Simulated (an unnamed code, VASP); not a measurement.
# CoSi2 in two plane-wave programs

One calculation is typed for both programs; each brings its own data sets. How far apart do they land? The cell is taken from a series of runs on this material, whose earlier steps may have relaxed, scaled, displaced or heated it; both programs get it as it stands.

Method: plane waves, with VASP 6.6.1 beside it; PBEsol, in the unnamed code.

## 1. The structure

The structure is trigonal, space group R-3m (No. 166). The conventional cell has a = 3.794 Å, b = 3.794 Å, c = 9.131 Å, α = 90.00°, β = 90.00°, γ = 120.00°. Si has 4 Co at 2.30 to 2.31 Å nearest. Nearest to Co lie 8 Si at 2.30 to 2.31 Å. Farther neighbours are not listed.

## 2. VASP: zone-centre phonons, PBEsol

Second derivatives magnify differences that forces hide, and they need a tight electronic threshold.

Lines of VASP's logs that name or quote its potential files are left out.

The input, INCAR:

```
SYSTEM = CoSi2
PREC = Accurate
ENCUT = 600
EDIFF = 1E-08
NELM = 120
ISMEAR = 1
SIGMA = 0.2
LREAL = .FALSE.
ALGO = Normal
GGA = PS
NBANDS = 14
LASPH = .TRUE.
LORBIT = 11
LWAVE = .FALSE.
LCHARG = .FALSE.
ISIF = 2
IBRION = 8
GGA_COMPAT = .FALSE.
KPAR = 2
```

The input, POSCAR:

```
CoSi2
1.0
   -0.0312542602      2.6515835140      2.6515835140
    2.6515835140     -0.0312542602      2.6515835140
    2.6515835140      2.6515835140     -0.0312542602
Si Co
2 1
Direct
    0.2517300063      0.2517300063      0.2517300063
    0.7482699937      0.7482699937      0.7482699937
    0.0000000000      0.0000000000      0.0000000000
```

The input, KPOINTS:

```
Automatic mesh
0
Gamma
16 16 16
0 0 0
```

Potentials, in the order of the species: Si and Co (PBE family, release 64).

Run with:

```sh
> mpirun -np 2 vasp_std
```

Numbers of over 12 decimals in the logs are rounded to 6 here.

The program printed:

```text
[banner, memory and clock lines left out]
running    2 mpi-ranks, on    1 nodes
 distrk:  each k-point on    1 cores,    2 groups
 distr:  one band on    1 cores,    1 groups

 POSCAR found type information on POSCAR SiCo
 POSCAR found :  2 types and       3 ions
|                                                                             |
|               ----> ADVICE to this user running VASP <----                  |
|                                                                             |
|     You enforced a specific xc type in the INCAR file but a different       |
|     [... a line on the potential file left out ...]
|     I HOPE YOU KNOW WHAT YOU ARE DOING!                                     |
|                                                                             |

 LDA part: xc-table for (Slater+PW92), standard interpolation
 POSCAR, INCAR and KPOINTS ok, starting setup
 FFT: planning ... GRIDC
 FFT: planning ... GRID_SOFT
 FFT: planning ... GRID
 WAVECAR not read
 entering main loop
       N       E                     dE             d eps       ncg     rms          rms(c)
DAV:   1     0.701270234995E+02    0.70127E+02   -0.76356E+03 11684   0.130E+03
DAV:   2    -0.185065706749E+02   -0.88634E+02   -0.80795E+02 12258   0.242E+02
DAV:   3    -0.225275219733E+02   -0.40210E+01   -0.39156E+01 15312   0.576E+01
DAV:   4    -0.226074180361E+02   -0.79896E-01   -0.79779E-01 13720   0.755E+00
DAV:   5    -0.226098845219E+02   -0.24665E-02   -0.24662E-02 15746   0.142E+00    0.152E+01
DAV:   6    -0.263686033299E+02   -0.37587E+01   -0.33384E+01 13432   0.124E+02    0.181E+01
DAV:   7    -0.210046944282E+02    0.53639E+01   -0.14388E+01 14962   0.968E+01    0.347E+00
DAV:   8    -0.210139853534E+02   -0.92909E-02   -0.10204E+00 14420   0.754E+00    0.195E+00
DAV:   9    -0.209741644002E+02    0.39821E-01   -0.10518E-01 14506   0.645E+00    0.472E-01
DAV:  10    -0.209736732527E+02    0.49115E-03   -0.75775E-03 17464   0.134E+00    0.126E-01
DAV:  11    -0.209734693292E+02    0.20392E-03   -0.76823E-04 16842   0.538E-01    0.420E-02
DAV:  12    -0.209734824236E+02   -0.13094E-04   -0.49084E-05 14030   0.592E-02    0.210E-02
DAV:  13    -0.209734799278E+02    0.24958E-05   -0.47018E-06 17650   0.304E-02    0.605E-03
DAV:  14    -0.209734798969E+02    0.30960E-07   -0.10966E-06 18338   0.148E-02    0.290E-03
DAV:  15    -0.209734799902E+02   -0.93302E-07   -0.13146E-07 17720   0.667E-03    0.757E-04
DAV:  16    -0.209734800131E+02   -0.22950E-07   -0.11198E-08  8616   0.141E-03    0.266E-04
DAV:  17    -0.209734800103E+02    0.28156E-08   -0.44887E-09  7818   0.648E-04
   1 F= -.20973480E+02 E0= -.20973671E+02  d E =0.574045E-03
 Linear response reoptimize wavefunctions to high precision
DAV:   1    -0.209734800116E+02   -0.12869E-08   -0.73023E-10  9066   0.371E-04
DAV:   2    -0.209734800116E+02   -0.15461E-10   -0.16976E-10  7506   0.117E-04
 Linear response DOF=           2
 Linear response progress:
  Degree of freedom:   1/  2
       N       E                     dE             d eps       ncg     rms          rms(c)
RMM:   1    -0.205324070398E-01   -0.20532E-01    0.27890E-02 76819   0.130E+00
RMM:   2    -0.178864443794E-01    0.26460E-02   -0.11531E-03 43337   0.573E-01    0.100E-01
RMM:   3    -0.180727311897E-01   -0.18629E-03   -0.52471E-04 50951   0.177E-01    0.538E-02
RMM:   4    -0.182739024809E-01   -0.20117E-03   -0.11098E-04 41703   0.115E-01    0.383E-02
RMM:   5    -0.182770552587E-01   -0.31528E-05   -0.32879E-05 41271   0.787E-02    0.757E-03
RMM:   6    -0.182625031497E-01    0.14552E-04   -0.56385E-06 52862   0.167E-02    0.450E-03
RMM:   7    -0.182433588571E-01    0.19144E-04   -0.12738E-06 51196   0.804E-03    0.129E-03
RMM:   8    -0.182531354429E-01   -0.97766E-05   -0.15053E-07 49420   0.363E-03    0.302E-04
RMM:   9    -0.182534153280E-01   -0.27989E-06   -0.24528E-08 57867   0.112E-03    0.125E-04
RMM:  10    -0.182528485423E-01    0.56679E-06   -0.58144E-09 53036   0.374E-04    0.432E-05
RMM:  11    -0.182529949583E-01   -0.14642E-06   -0.59797E-10 55246   0.139E-04    0.137E-05
RMM:  12    -0.182529821316E-01    0.12827E-07   -0.54044E-10 57275   0.446E-05    0.670E-06
RMM:  13    -0.182529749417E-01    0.71899E-08   -0.57196E-10 57429   0.155E-05    0.242E-06
 first order change of Fermi-energy   0.24725E-01
 force on displaced ion       1 direction 1 :  -8.743  -0.130  -0.130
 Linear response progress:
  Degree of freedom:   2/  2
       N       E                     dE             d eps       ncg     rms          rms(c)
RMM:   1    -0.175808651153E+00   -0.17581E+00   -0.13353E-01 50414   0.267E+00
RMM:   2    -0.172262386950E+00    0.35463E-02   -0.30052E-03 43761   0.727E-01    0.192E-01
RMM:   3    -0.172191084763E+00    0.71302E-04   -0.55719E-04 48069   0.176E-01    0.112E-01
RMM:   4    -0.172789492769E+00   -0.59841E-03   -0.35884E-04 51220   0.133E-01    0.948E-03
RMM:   5    -0.172763800176E+00    0.25693E-04   -0.16055E-05 51607   0.362E-02    0.663E-03
RMM:   6    -0.172759848247E+00    0.39519E-05   -0.15850E-06 46249   0.136E-02    0.418E-03
RMM:   7    -0.172735081702E+00    0.24767E-04   -0.65256E-07 52591   0.646E-03    0.105E-03
RMM:   8    -0.172727837064E+00    0.72446E-05   -0.43274E-08 53418   0.197E-03    0.438E-04
RMM:   9    -0.172722519238E+00    0.53178E-05   -0.43806E-09 48629   0.537E-04    0.952E-05
RMM:  10    -0.172722750919E+00   -0.23168E-06   -0.26540E-09 54252   0.221E-04    0.265E-05
RMM:  11    -0.172722545649E+00    0.20527E-06   -0.22038E-09 52180   0.928E-05    0.797E-06
RMM:  12    -0.172722614000E+00   -0.68351E-07   -0.25300E-09 56315   0.397E-05    0.279E-06
RMM:  13    -0.172722598968E+00    0.15032E-07   -0.33109E-09 56828   0.203E-05    0.963E-07
RMM:  14    -0.172722598193E+00    0.77471E-09   -0.25843E-09 54180   0.142E-05    0.244E-07
 first order change of Fermi-energy   0.55357E-03
 force on displaced ion       3 direction 1 : -12.015  -0.255  -0.255
 Linear response finished
```

From OUTCAR (step 2):

```text
ion  position               nearest neighbor table
   1  0.252  0.252  0.252-   3 2.30   3 2.31   3 2.31   3 2.31   2 2.65   2 2.65   2 2.65   2 2.69
                             2 2.69   2 2.69
   2  0.748  0.748  0.748-   3 2.30   3 2.31   3 2.31   3 2.31   1 2.65   1 2.65   1 2.65   1 2.69
                             1 2.69   1 2.69
   3  0.000  0.000  0.000-   1 2.30   2 2.30   2 2.31   2 2.31   2 2.31   1 2.31   1 2.31   1 2.31

  LATTYP: Found a trigonal (rhomboedric) cell.
 ALAT       =     3.7500356121
 COS(alpha) =     0.4881790706

 Subroutine GETGRP returns: Found 12 space group operations
 (whereof 12 operations were pure point group operations)

The static configuration has the point symmetry D_3d.

 Found    417 irreducible k-points:

   k-points           NKPTS =    417   k-points in BZ     NKDIM =    417   number of bands    NBANDS=     14

   dimension x,y,z NGX =    30 NGY =   30 NGZ =   30
   dimension x,y,z NGXF=    60 NGYF=   60 NGZF=   60

   ENCUT  =  600.0 eV  44.10 Ry    6.64 a.u.   7.49  7.49  7.49*2*pi/ulx,y,z

   NELECT =      17.0000    total number of electrons

 k-points in reciprocal lattice and weights: Automatic mesh
   0.00000000  0.00000000  0.00000000       0.000
   0.06250000  0.00000000 -0.00000000       0.001
   0.12500000  0.00000000 -0.00000000       0.001
   0.18750000  0.00000000 -0.00000000       0.001
   0.25000000  0.00000000 -0.00000000       0.001
   0.31250000  0.00000000  0.00000000       0.001
   0.37500000  0.00000000 -0.00000000       0.001
   0.43750000 -0.00000000 -0.00000000       0.001
   0.50000000  0.00000000 -0.00000000       0.001
[...]
-0.43750000  0.50000000  0.43750000       0.001
   0.50000000  0.50000000  0.50000000       0.000

 average (electrostatic) potential at core
       1 -79.0232       2 -79.0232       3 -77.9258

  Total       -0.5375574     -0.5375574     -0.5375574      0.2723630      0.2723630      0.2723630
  in kB      -22.6975191    -22.6975191    -22.6975191     11.5001008     11.5001008     11.5001008
  external PRESSURE =     -22.6975191 kB  Pullay stress =       0.0000000 kB

  energy-cutoff  :      600.00
  volume of cell :       37.95
      direct lattice vectors                 reciprocal lattice vectors
    -0.031254260  2.651583514  2.651583514    -0.185264939  0.187474706  0.187474706
     2.651583514 -0.031254260  2.651583514     0.187474706 -0.185264939  0.187474706
     2.651583514  2.651583514 -0.031254260     0.187474706  0.187474706 -0.185264939

 POSITION                                       TOTAL-FORCE (eV/Angst)
 -----------------------------------------------------------------------------------
      1.32710      1.32710      1.32710        -0.000045     -0.000045     -0.000045
      3.94481      3.94481      3.94481         0.000045      0.000045      0.000045
      0.00000      0.00000      0.00000         0.000000      0.000000     -0.000000
 -----------------------------------------------------------------------------------
    total drift:                                0.000000      0.000000      0.000000

 Eigenvectors and eigenvalues of the dynamical matrix
 ----------------------------------------------------

   1 f  =   10.316232 THz    64.818799 2PiTHz  344.112468 cm-1    42.664489 meV
             X         Y         Z           dx          dy          dz
      1.327099  1.327099  1.327099    -0.292105   -0.292105   -0.292105
      3.944814  3.944814  3.944814    -0.292105   -0.292105   -0.292105
      0.000000  0.000000  0.000000     0.403339    0.403339    0.403339

   2 f  =   10.109804 THz    63.521771 2PiTHz  337.226759 cm-1    41.810771 meV
             X         Y         Z           dx          dy          dz
      1.327099  1.327099  1.327099    -0.408248   -0.408248   -0.408248
      3.944814  3.944814  3.944814     0.408248    0.408248    0.408248
      0.000000  0.000000  0.000000    -0.000000    0.000000   -0.000000

   3 f  =    9.994589 THz    62.797855 2PiTHz  333.383605 cm-1    41.334280 meV
             X         Y         Z           dx          dy          dz
      1.327099  1.327099  1.327099    -0.265753   -0.140924    0.406677
      3.944814  3.944814  3.944814    -0.265753   -0.140924    0.406677
      0.000000  0.000000  0.000000     0.367108    0.194671   -0.561778

   4 f  =    9.994589 THz    62.797855 2PiTHz  333.383605 cm-1    41.334280 meV
             X         Y         Z           dx          dy          dz
      1.327099  1.327099  1.327099     0.316158   -0.388227    0.072070
      3.944814  3.944814  3.944814     0.316158   -0.388227    0.072070
      0.000000  0.000000  0.000000    -0.436736    0.536293   -0.099556

   5 f  =    9.938941 THz    62.448207 2PiTHz  331.527379 cm-1    41.104138 meV
             X         Y         Z           dx          dy          dz
      1.327099  1.327099  1.327099    -0.577350    0.288675    0.288675
      3.944814  3.944814  3.944814     0.577350   -0.288675   -0.288675
      0.000000  0.000000  0.000000     0.000000   -0.000000    0.000000

   6 f  =    9.938941 THz    62.448207 2PiTHz  331.527379 cm-1    41.104138 meV
             X         Y         Z           dx          dy          dz
      1.327099  1.327099  1.327099     0.000000    0.500000   -0.500000
      3.944814  3.944814  3.944814    -0.000000   -0.500000    0.500000
      0.000000  0.000000  0.000000    -0.000000    0.000000    0.000000

   7 f/i=    0.000510 THz     0.003204 2PiTHz    0.017009 cm-1     0.002109 meV
             X         Y         Z           dx          dy          dz
      1.327099  1.327099  1.327099    -0.285204   -0.285204   -0.285204
      3.944814  3.944814  3.944814    -0.285204   -0.285204   -0.285204
      0.000000  0.000000  0.000000    -0.413099   -0.413099   -0.413099

   8 f/i=    0.002619 THz     0.016456 2PiTHz    0.087362 cm-1     0.010832 meV
             X         Y         Z           dx          dy          dz
      1.327099  1.327099  1.327099     0.250539    0.148569   -0.399108
      3.944814  3.944814  3.944814     0.250539    0.148569   -0.399108
      0.000000  0.000000  0.000000     0.362735    0.215101   -0.577836

   9 f/i=    0.002619 THz     0.016456 2PiTHz    0.087362 cm-1     0.010832 meV
             X         Y         Z           dx          dy          dz
      1.327099  1.327099  1.327099    -0.316202    0.375074   -0.058872
      3.944814  3.944814  3.944814    -0.316202    0.375074   -0.058872
      0.000000  0.000000  0.000000    -0.457803    0.543039   -0.085236

 ELASTIC MODULI CONTR FROM IONIC RELAXATION (kBar)
 Direction    XX          YY          ZZ          XY          YZ          ZX
 --------------------------------------------------------------------------------
 XX          -3.7671      1.8349      1.8349    -21.8006     35.3623    -21.1822
 YY           1.8349     -3.7671      1.8349    -21.1822    -21.8006     35.3623
 ZZ           1.8349      1.8349     -3.7671     35.3623    -21.1822    -21.8006
 XY         -21.8006    -21.1822     35.3623   -583.5276     -6.4763     -6.4763
 YZ          35.3623    -21.8006    -21.1822     -6.4763   -583.5276     -6.4763
 ZX         -21.1822     35.3623    -21.8006     -6.4763     -6.4763   -583.5276
 --------------------------------------------------------------------------------
```

This run has no spin polarisation, so a moment on Co, if there is one, isn't seen. Its electron count is odd, so without a moment it is a metal by construction.

(Continued in part 2 of 2.)

[Lines on the potential files, build, host, timing and source positions are cut from VASP's logs without a mark.]

[Logs are printed without paths, hosts, clocks, repeated set-up lines and the standing remarks that a program may print on its own settings, such as how far it seeks lower states.]

[Hosts, paths, dates, database ids (printed as entryN), source tags and the programs' standing remarks are cut or masked in the printed files.]

[VASP runs that did not converge can be left out without a line of their own.]
